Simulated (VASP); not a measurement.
# YIn (Pm-3m) in VASP: further runs

Runs on YIn. Level: PBEsol. Tasks: single point, relaxation of cell and atoms.

Everything below comes from runs of VASP 6.6.1. Logs are shortened: lines on timing, memory, paths and dates and some standing lists are left out, and cuts for length are marked.

### 1 The cell of the first run

The structure is cubic, space group Pm-3m (No. 221). The conventional cell has a = 3.706 Å, b = 3.706 Å, c = 3.706 Å, α = 90.00°, β = 90.00°, γ = 90.00°. Y (site symmetry m-3m) has 8 In at 3.21 Å and 6 Y at 3.71 Å within 4.2 Å. Within 4.2 Å of In (site symmetry m-3m) lie 8 Y at 3.21 Å and 6 In at 3.71 Å.

### 2 Single point, PBEsol

INCAR

```
SYSTEM = YIn
PREC     = Accurate       ! precision mode
ENCUT    = 520            ! plane-wave cutoff, eV
EDIFF    = 1E-6           ! SCF threshold, eV
ISMEAR   = -1             ! smearing method
SIGMA    = 0.05           ! smearing width, eV
LREAL    = .FALSE.        ! projectors in reciprocal space
LASPH    = .TRUE.         ! aspherical terms in the spheres
NELM     = 60             ! most SCF steps
ALGO     = Normal         ! electronic algorithm
ISIF     = 2              ! what is computed and relaxed
LWAVE    = .FALSE.        ! write WAVECAR
LCHARG   = .FALSE.        ! write CHGCAR
GGA      = PS             ! functional
NBANDS   = 19             ! bands
```

KPOINTS

```
regular mesh
0
G
  12 12 12
  0 0 0
```

POSCAR

```
YIn
1.0
    3.7064459283      0.0000000000      0.0000000000
    0.0000000000      3.7064459283      0.0000000000
    0.0000000000      0.0000000000      3.7064459283
Y In
1 1
Direct
    0.5000000000      0.5000000000      0.5000000000
    0.0000000000      0.0000000000      0.0000000000
```

Potentials or basis: VASP PAW PBE potentials, release 64 (Y_sv, In_d).

Command:

```sh
cat potpaw_PBE.64/Y_sv/POTCAR potpaw_PBE.64/In_d/POTCAR > POTCAR
mpirun -np 1 vasp_std > vasp.out
```

OUTCAR:

```text
SYSTEM = YIn
   PREC = Accurate
   ENCUT = 520
   EDIFF = 1E-6
   ISMEAR = -1
   LREAL = .FALSE.
   LASPH = .TRUE.
   NELM = 60
   ISIF = 2
   GGA = PS

 ion  position               nearest neighbor table
   1  0.500  0.500  0.500-   2 3.21   2 3.21   2 3.21   2 3.21   2 3.21   2 3.21   2 3.21   2 3.21

   2  0.000  0.000  0.000-   1 3.21   1 3.21   1 3.21   1 3.21   1 3.21   1 3.21   1 3.21   1 3.21

  LATTYP: Found a simple cubic cell.
 ALAT       =     3.7064459283

  Lattice vectors:

 A1 = (   3.7064459283,   0.0000000000,   0.0000000000)
 A2 = (   0.0000000000,   3.7064459283,   0.0000000000)
 A3 = (   0.0000000000,   0.0000000000,   3.7064459283)

Analysis of symmetry for initial positions (statically):
=====================================================================
 Subroutine PRICEL returns:
 Original cell was already a primitive cell.

 Routine SETGRP: Setting up the symmetry group for a
 simple cubic supercell.

 Subroutine GETGRP returns: Found 48 space group operations
 (whereof 48 operations were pure point group operations)
 out of a pool of 48 trial point group operations.

The static configuration has the point symmetry O_h .

Analysis of symmetry for dynamics (positions and initial velocities):
=====================================================================
 Subroutine PRICEL returns:
 Original cell was already a primitive cell.

 Routine SETGRP: Setting up the symmetry group for a
 simple cubic supercell.

 Subroutine GETGRP returns: Found 48 space group operations
 (whereof 48 operations were pure point group operations)
 out of a pool of 48 trial point group operations.

The dynamic configuration has the point symmetry O_h .

 Subroutine INISYM returns: Found 48 space group operations
 (whereof 48 operations are pure point group operations),
 and found     1 'primitive' translations

----------------------------------------------------------------------------------------

                                     Primitive cell

  volume of cell :      50.9182

  direct lattice vectors                    reciprocal lattice vectors
     3.706445928  0.000000000  0.000000000     0.269800240  0.000000000  0.000000000
     0.000000000  3.706445928  0.000000000     0.000000000  0.269800240  0.000000000
     0.000000000  0.000000000  3.706445928     0.000000000  0.000000000  0.269800240

  length of vectors
     3.706445928  3.706445928  3.706445928     0.269800240  0.269800240  0.269800240

  position of ions in fractional coordinates (direct lattice)
     0.500000000  0.500000000  0.500000000
     0.000000000  0.000000000  0.000000000

  ion indices of the primitive-cell ions
   primitive index   ion index
                 1           1
                 2           2

----------------------------------------------------------------------------------------

 KPOINTS: regular mesh

Automatic generation of k-mesh.
 Grid dimensions read from file:
 generate k-points for:   12   12   12

 Generating k-lattice:

  Cartesian coordinates                     Fractional coordinates (reciprocal lattice)
     0.022483353  0.000000000  0.000000000     0.083333333  0.000000000  0.000000000
     0.000000000  0.022483353  0.000000000     0.000000000  0.083333333  0.000000000
     0.000000000  0.000000000  0.022483353     0.000000000  0.000000000  0.083333333

  Length of vectors
     0.022483353  0.022483353  0.022483353

  Shift w.r.t. Gamma in fractional coordinates (k-lattice)
     0.000000000  0.000000000  0.000000000

 Subroutine IBZKPT returns following result:
 ===========================================

 Found     84 irreducible k-points:

 Following reciprocal coordinates:
            Coordinates               Weight
  0.000000  0.000000  0.000000      1.000000
  0.083333  0.000000  0.000000      6.000000
  0.166667  0.000000  0.000000      6.000000
  0.250000  0.000000  0.000000      6.000000
  0.333333  0.000000  0.000000      6.000000
  0.416667  0.000000  0.000000      6.000000
[... 16 lines left out ...]
  0.333333  0.333333  0.000000     12.000000
  0.416667  0.333333  0.000000     24.000000
 [... further k-points ...]
   k-points           NKPTS =     84   k-points in BZ     NKDIM =     84   number of bands    NBANDS=     19
   number of dos      NEDOS =    301   number of ions     NIONS =      2
   total plane-waves  NPLWV =  21952
   dimension x,y,z NGX =    28 NGY =   28 NGZ =   28
   dimension x,y,z NGXF=    56 NGYF=   56 NGZF=   56
   ions per type =               1   1
   NGX,Y,Z   is equivalent  to a cutoff of  12.56, 12.56, 12.56 a.u.
   NGXF,Y,Z  is equivalent  to a cutoff of  25.12, 25.12, 25.12 a.u.
 SYSTEM =  YIn
   PREC   = accura    normal or accurate (medium, high low for compatibility)
   ISTART =      0    job   : 0-new  1-cont  2-samecut
   ICHARG =      2    charge: 1-file 2-atom 10-const
   ISPIN  =      1    spin polarized calculation?
   LNONCOLLINEAR =      F non collinear calculations
   LSORBIT =      F    spin-orbit coupling
   LASPH  =      T    aspherical Exc in radial PAW
   ENCUT  =  520.0 eV  38.22 Ry    6.18 a.u.   6.89  6.89  6.89*2*pi/ulx,y,z
   NELM   =     60;   NELMIN=  2; NELMDL= -5     # of ELM steps
   EDIFF  = 0.1E-05   stopping-criterion for ELM
   LREAL  =      F    real-space projection
   EDIFFG = 0.1E-04   stopping-criterion for IOM
   NSW    =      0    number of steps for IOM
   IBRION =     -1    ionic relax: 0-MD 1-quasi-New 2-CG
   NFREE  =      0    steps in history (QN), initial steepest desc. (CG)
   ISIF   =      2    stress and relaxation
   ISYM   =      2    0-nonsym 1-usesym 2-fastsym
   POTIM  = 0.5000    time-step for ionic-motion
   TEBEG  =    0.0;   TEEND  =   0.0 temperature during run
   PSTRESS=    0.0 pullay stress
   NELECT =      24.0000    total number of electrons
   NUPDOWN=      -1.0000    fix difference up-down
   EMIN   =  10.00;   EMAX   =-10.00  energy-range for DOS
   EFERMI =   0.00;   METHOD = LEGACY
   ISMEAR =    -1;   SIGMA  =   0.05  broadening in eV -4-tet -1-fermi 0-gaus
   EFERMI_NEDOS =   21; number of points for ismear=-14 and -15
   IALGO  =     38    algorithm
   IMIX   =      4    mixing-type and parameters
     AMIX     =   0.40;   BMIX     =  1.00
     AMIX_MAG =   1.60;   BMIX_MAG =  1.00
  volume/ion in A,a.u.               =      25.46       171.81
  Fermi-wavevector in a.u.,A,eV,Ry     =   1.274053  2.407612 22.085135  1.623212
  Thomas-Fermi vector in A             =   2.406843
   LORBIT       =      0    0 simple, 1 ext, 2 COOP (PROOUT), +10 PAW based schemes
   GGA     = PS    functional components
   LHFCALC =     F    Hartree Fock is set to
   AEXX    =    0.0000 exact exchange contribution
   IVDW    =     0    specifies the selected vdW correction
   LEPSILON=     F    determine dielectric tensor
   LRPA    =     F    only Hartree local field effects (RPA)
 non-spin polarized calculation
  energy-cutoff  :      520.00
  volume of cell :       50.92
 maximum number of plane-waves:      1406
 NGX is ok and might be reduce to    28
   NGX = 13   NGY = 13   NGZ = 13

 number of electron      24.0000019 magnetization

 Free energy of the ion-electron system (eV)
  ---------------------------------------------------
  ext. energy  EPLUGINS =         0.00000000
  ---------------------------------------------------
  free energy    TOTEN  =       -10.92137463 eV

  energy without entropy =      -10.91297788  energy(sigma->0) =      -10.91717626

 E-fermi :   6.1998     XC(G=0): -10.5770

 val. band max:        6.1558508967   @ k =   0.5000   0.4167   0.0000
 cond. band min:       6.2363229690   @ k =   0.4167   0.0000   0.0000
 fundamental gap:      0.0804720723
 Fermi energy:         6.1997879370

 k-point     1 :       0.0000    0.0000    0.0000
  band No.  band energies     occupation
      1     -36.5621      2.00000
      2     -16.5037      2.00000
      3     -16.5037      2.00000
      4     -16.5037      2.00000
      5      -8.1979      2.00000
      6      -8.1979      2.00000
[... 11 lines left out ...]
     18       9.8113      0.00000
     19      13.2316      0.00000

 k-point     2 :       0.0833    0.0000    0.0000
  band No.  band energies     occupation
      1     -36.5610      2.00000
      2     -16.5215      2.00000
      3     -16.5025      2.00000
      4     -16.5025      2.00000
      5      -8.1967      2.00000
      6      -8.1876      2.00000
[... 11 lines left out ...]
     18      10.4081      0.00000
     19      13.6476      0.00000

 k-point     3 :       0.1667    0.0000    0.0000
  band No.  band energies     occupation
      1     -36.5582      2.00000
      2     -16.5698      2.00000
      3     -16.4994      2.00000
      4     -16.4994      2.00000
      5      -8.1935      2.00000
      6      -8.1595      2.00000
[... 11 lines left out ...]
     18      11.2539      0.00000
     19      14.3517      0.00000

 k-point     4 :       0.2500    0.0000    0.0000
  band No.  band energies     occupation
      1     -36.5543      2.00000
      2     -16.6348      2.00000
      3     -16.4950      2.00000
      4     -16.4950      2.00000
      5      -8.1891      2.00000
      6      -8.1210      2.00000
[... 11 lines left out ...]
     18      12.1625      0.00000
     19      14.1718      0.00000

 k-point     5 :       0.3333    0.0000    0.0000
  band No.  band energies     occupation
      1     -36.5503      2.00000
      2     -16.6988      2.00000
      3     -16.4906      2.00000
      4     -16.4906      2.00000
      5      -8.1848      2.00000
      6      -8.1099      2.00000
[... 11 lines left out ...]
     18      13.1329      0.00000
     19      13.4614      0.00000
[... 334 lines left out ...]
      2     -16.7236      2.00000
      3     -16.6051      2.00000
      4     -16.4738      2.00000
      5      -8.1599      2.00000
      6      -8.1409      2.00000
[... 11 lines left out ...]
     18      12.9891      0.00000
     19      13.5529      0.00000

 k-point    22 :       0.5000    0.2500    0.0000
  band No.  band energies     occupation
      1     -36.5390      2.00000
      2     -16.7395      2.00000
      3     -16.6031      2.00000
      4     -16.4723      2.00000
      5      -8.1636      2.00000
      6      -8.1398      2.00000
[... 11 lines left out ...]
     18      12.3851      0.00000
     19      13.5588      0.00000

 k-point    23 :       0.3333    0.3333    0.0000
  band No.  band energies     occupation
      1     -36.5391      2.00000
      2     -16.6753      2.00000
      3     -16.6648      2.00000
      4     -16.4717      2.00000
      5      -8.1685      2.00000
      6      -8.1340      2.00000
[... 11 lines left out ...]
     18      13.0032      0.00000
     19      13.1927      0.00000

 k-point    24 :       0.4167    0.3333    0.0000
  band No.  band energies     occupation
      1     -36.5363      2.00000
      2     -16.7129      2.00000
      3     -16.6628      2.00000
      4     -16.4670      2.00000
      5      -8.1821      2.00000
      6      -8.1366      2.00000
[... 11 lines left out ...]
     18      12.4406      0.00000
     19      12.8623      0.00000

 [... further k-points ...]

------------------------ aborting loop because EDIFF is reached ----------------------------------------

  FORCE on cell =-STRESS in cart. coord.  units (eV):
  Direction    XX          YY          ZZ          XY          YZ          ZX
  --------------------------------------------------------------------------------------
  -------------------------------------------------------------------------------------
  Total       -0.0145952     -0.0145952     -0.0145952      0.0000000      0.0000000     -0.0000000
  in kB       -0.4592480     -0.4592480     -0.4592480      0.0000000      0.0000000     -0.0000000
  external PRESSURE =      -0.4592480 kB  Pullay stress =       0.0000000 kB

 VOLUME and BASIS-vectors are now :
 -----------------------------------------------------------------------------
  energy-cutoff  :      520.00
  volume of cell :       50.92
      direct lattice vectors                 reciprocal lattice vectors
     3.706445928  0.000000000  0.000000000     0.269800240  0.000000000  0.000000000
     0.000000000  3.706445928  0.000000000     0.000000000  0.269800240  0.000000000
     0.000000000  0.000000000  3.706445928     0.000000000  0.000000000  0.269800240

 POSITION                                       TOTAL-FORCE (eV/Angst)
 -----------------------------------------------------------------------------------
      1.85322      1.85322      1.85322         0.000000      0.000000      0.000000
      0.00000      0.00000      0.00000         0.000000      0.000000      0.000000
 -----------------------------------------------------------------------------------
    total drift:                               -0.000000      0.000000      0.000000

  FREE ENERGIE OF THE ION-ELECTRON SYSTEM (eV)
  ---------------------------------------------------
  free  energy   TOTEN  =       -10.9213746344 eV

  energy  without entropy=      -10.9129778809  energy(sigma->0) =      -10.91717626
```

Run time: 44 s. Hardware: 1 thread of Intel Xeon Platinum 8488C (Sapphire Rapids), shared host; peak memory 0.23 GiB.

What came out:

| Quantity | Value |
| --- | --- |
| Free energy | -10.9214 eV |
| Pressure | 0.0 GPa |
| Band gap on the k mesh | zero (bands 12 and 13 overlap by 2.70 eV) |

Caveat: the PAW data sets were made with another functional, which shifts forces and pressure a little; spin-orbit coupling is left out, which moves the levels of the heavy elements.

### 3 Relaxation of cell and atoms, PBEsol

This run uses another cell than the first one, of 27.65 Å³/atom.

INCAR

```
ALGO     = Normal         # electronic algorithm
EDIFF    = 1E-7           # SCF threshold, eV
EDIFFG   = -0.002         # ionic threshold
ENCUT    = 600            # plane-wave cutoff, eV
GGA      = PS             # functional
IBRION   = 2              # ionic algorithm
ISIF     = 3              # what is computed and relaxed
ISMEAR   = -1             # smearing method
LASPH    = True           # aspherical terms in the spheres
LCHARG   = False          # write CHGCAR
LREAL    = False          # projectors in reciprocal space
LWAVE    = False          # write WAVECAR
NELM     = 60             # most SCF steps
NSW      = 100            # ionic steps
PREC     = Accurate       # precision mode
SIGMA    = 0.05           # smearing width, eV
```

KPOINTS

```
k-points
0
Gamma
  12 12 12
```

POSCAR

```
YIn
1.0
    3.8100000000      0.0000000000      0.0000000000
    0.0000000000      3.8100000000      0.0000000000
    0.0000000000      0.0000000000      3.8100000000
Y In
1 1
Direct
    0.5000000000      0.5000000000      0.5000000000
    0.0000000000      0.0000000000      0.0000000000
```

Potentials or basis: VASP PAW PBE potentials, release 64 (Y_sv, In_d).

Command:

```sh
cat potpaw_PBE.64/Y_sv/POTCAR potpaw_PBE.64/In_d/POTCAR > POTCAR
mpirun -np 1 vasp_std > vasp.out
```

Wall time 4.6 min (1 thread of Intel Xeon Platinum 8488C (Sapphire Rapids), shared host); peak memory 0.28 GiB.

It converged, with:

| Item | Value |
| --- | --- |
| Free energy | -10.9222 eV |
| Relaxed volume | 25.45 Å³/atom |
| Relaxed cell | a = 3.706 Å, b = 3.706 Å, c = 3.706 Å, α = 90.00°, β = 90.00°, γ = 90.00° |
| Space group after relaxing (to 0.1 Å) | Pm-3m (No. 221) |
| Energy gained by relaxing | 32.6 meV/atom |
| Ionic steps | 6 |
| Pressure after relaxing | 0.0 GPa |
| Band gap on the k mesh | zero (bands 12 and 13 overlap by 2.69 eV) |

Step by step:
```
step  energy change (eV)  largest force (eV/Å)  pressure (GPa)  volume (Å³)
   1              0.0000                0.0000           -4.42        55.31
   2             -0.0563                0.0000            2.12        49.43
   3             -0.0652                0.0000           -0.02        50.91
   4             -0.0652                0.0000            0.09        50.83
   5             -0.0652                0.0000           -0.04        50.93
   6             -0.0652                0.0000            0.00        50.90
```

Final structure:
```xyz
2
Lattice="3.7060 0.0000 0.0000 0.0000 3.7060 0.0000 0.0000 0.0000 3.7060" Properties=species:S:1:pos:R:3 pbc="T T T"
Y     1.8530    1.8530    1.8530
In    0.0000    0.0000    0.0000
```

Levels at points of the mesh, in eV from the Fermi level:
```tsv
k point	band 10	band 11	band 12	band 13	band 14	band 15
(0.00, 0.00, 0.00)	-8.24	-0.37	-0.37	3.09	3.09	3.09
(0.50, 0.00, 0.00)	-5.77	-4.23	0.07	0.63	0.63	3.65
(0.50, 0.50, 0.00)	-5.33	-1.48	-1.48	-0.40	2.23	2.23
(0.50, 0.50, 0.50)	-2.62	-2.62	-2.62	-2.49	3.93	3.93
```

Caveat: the PAW data sets were made with another functional, which shifts forces and pressure a little; spin-orbit coupling is left out, which moves the levels of the heavy elements.

The gap in the log of VASP goes by the Fermi energy; the results here count the filled bands.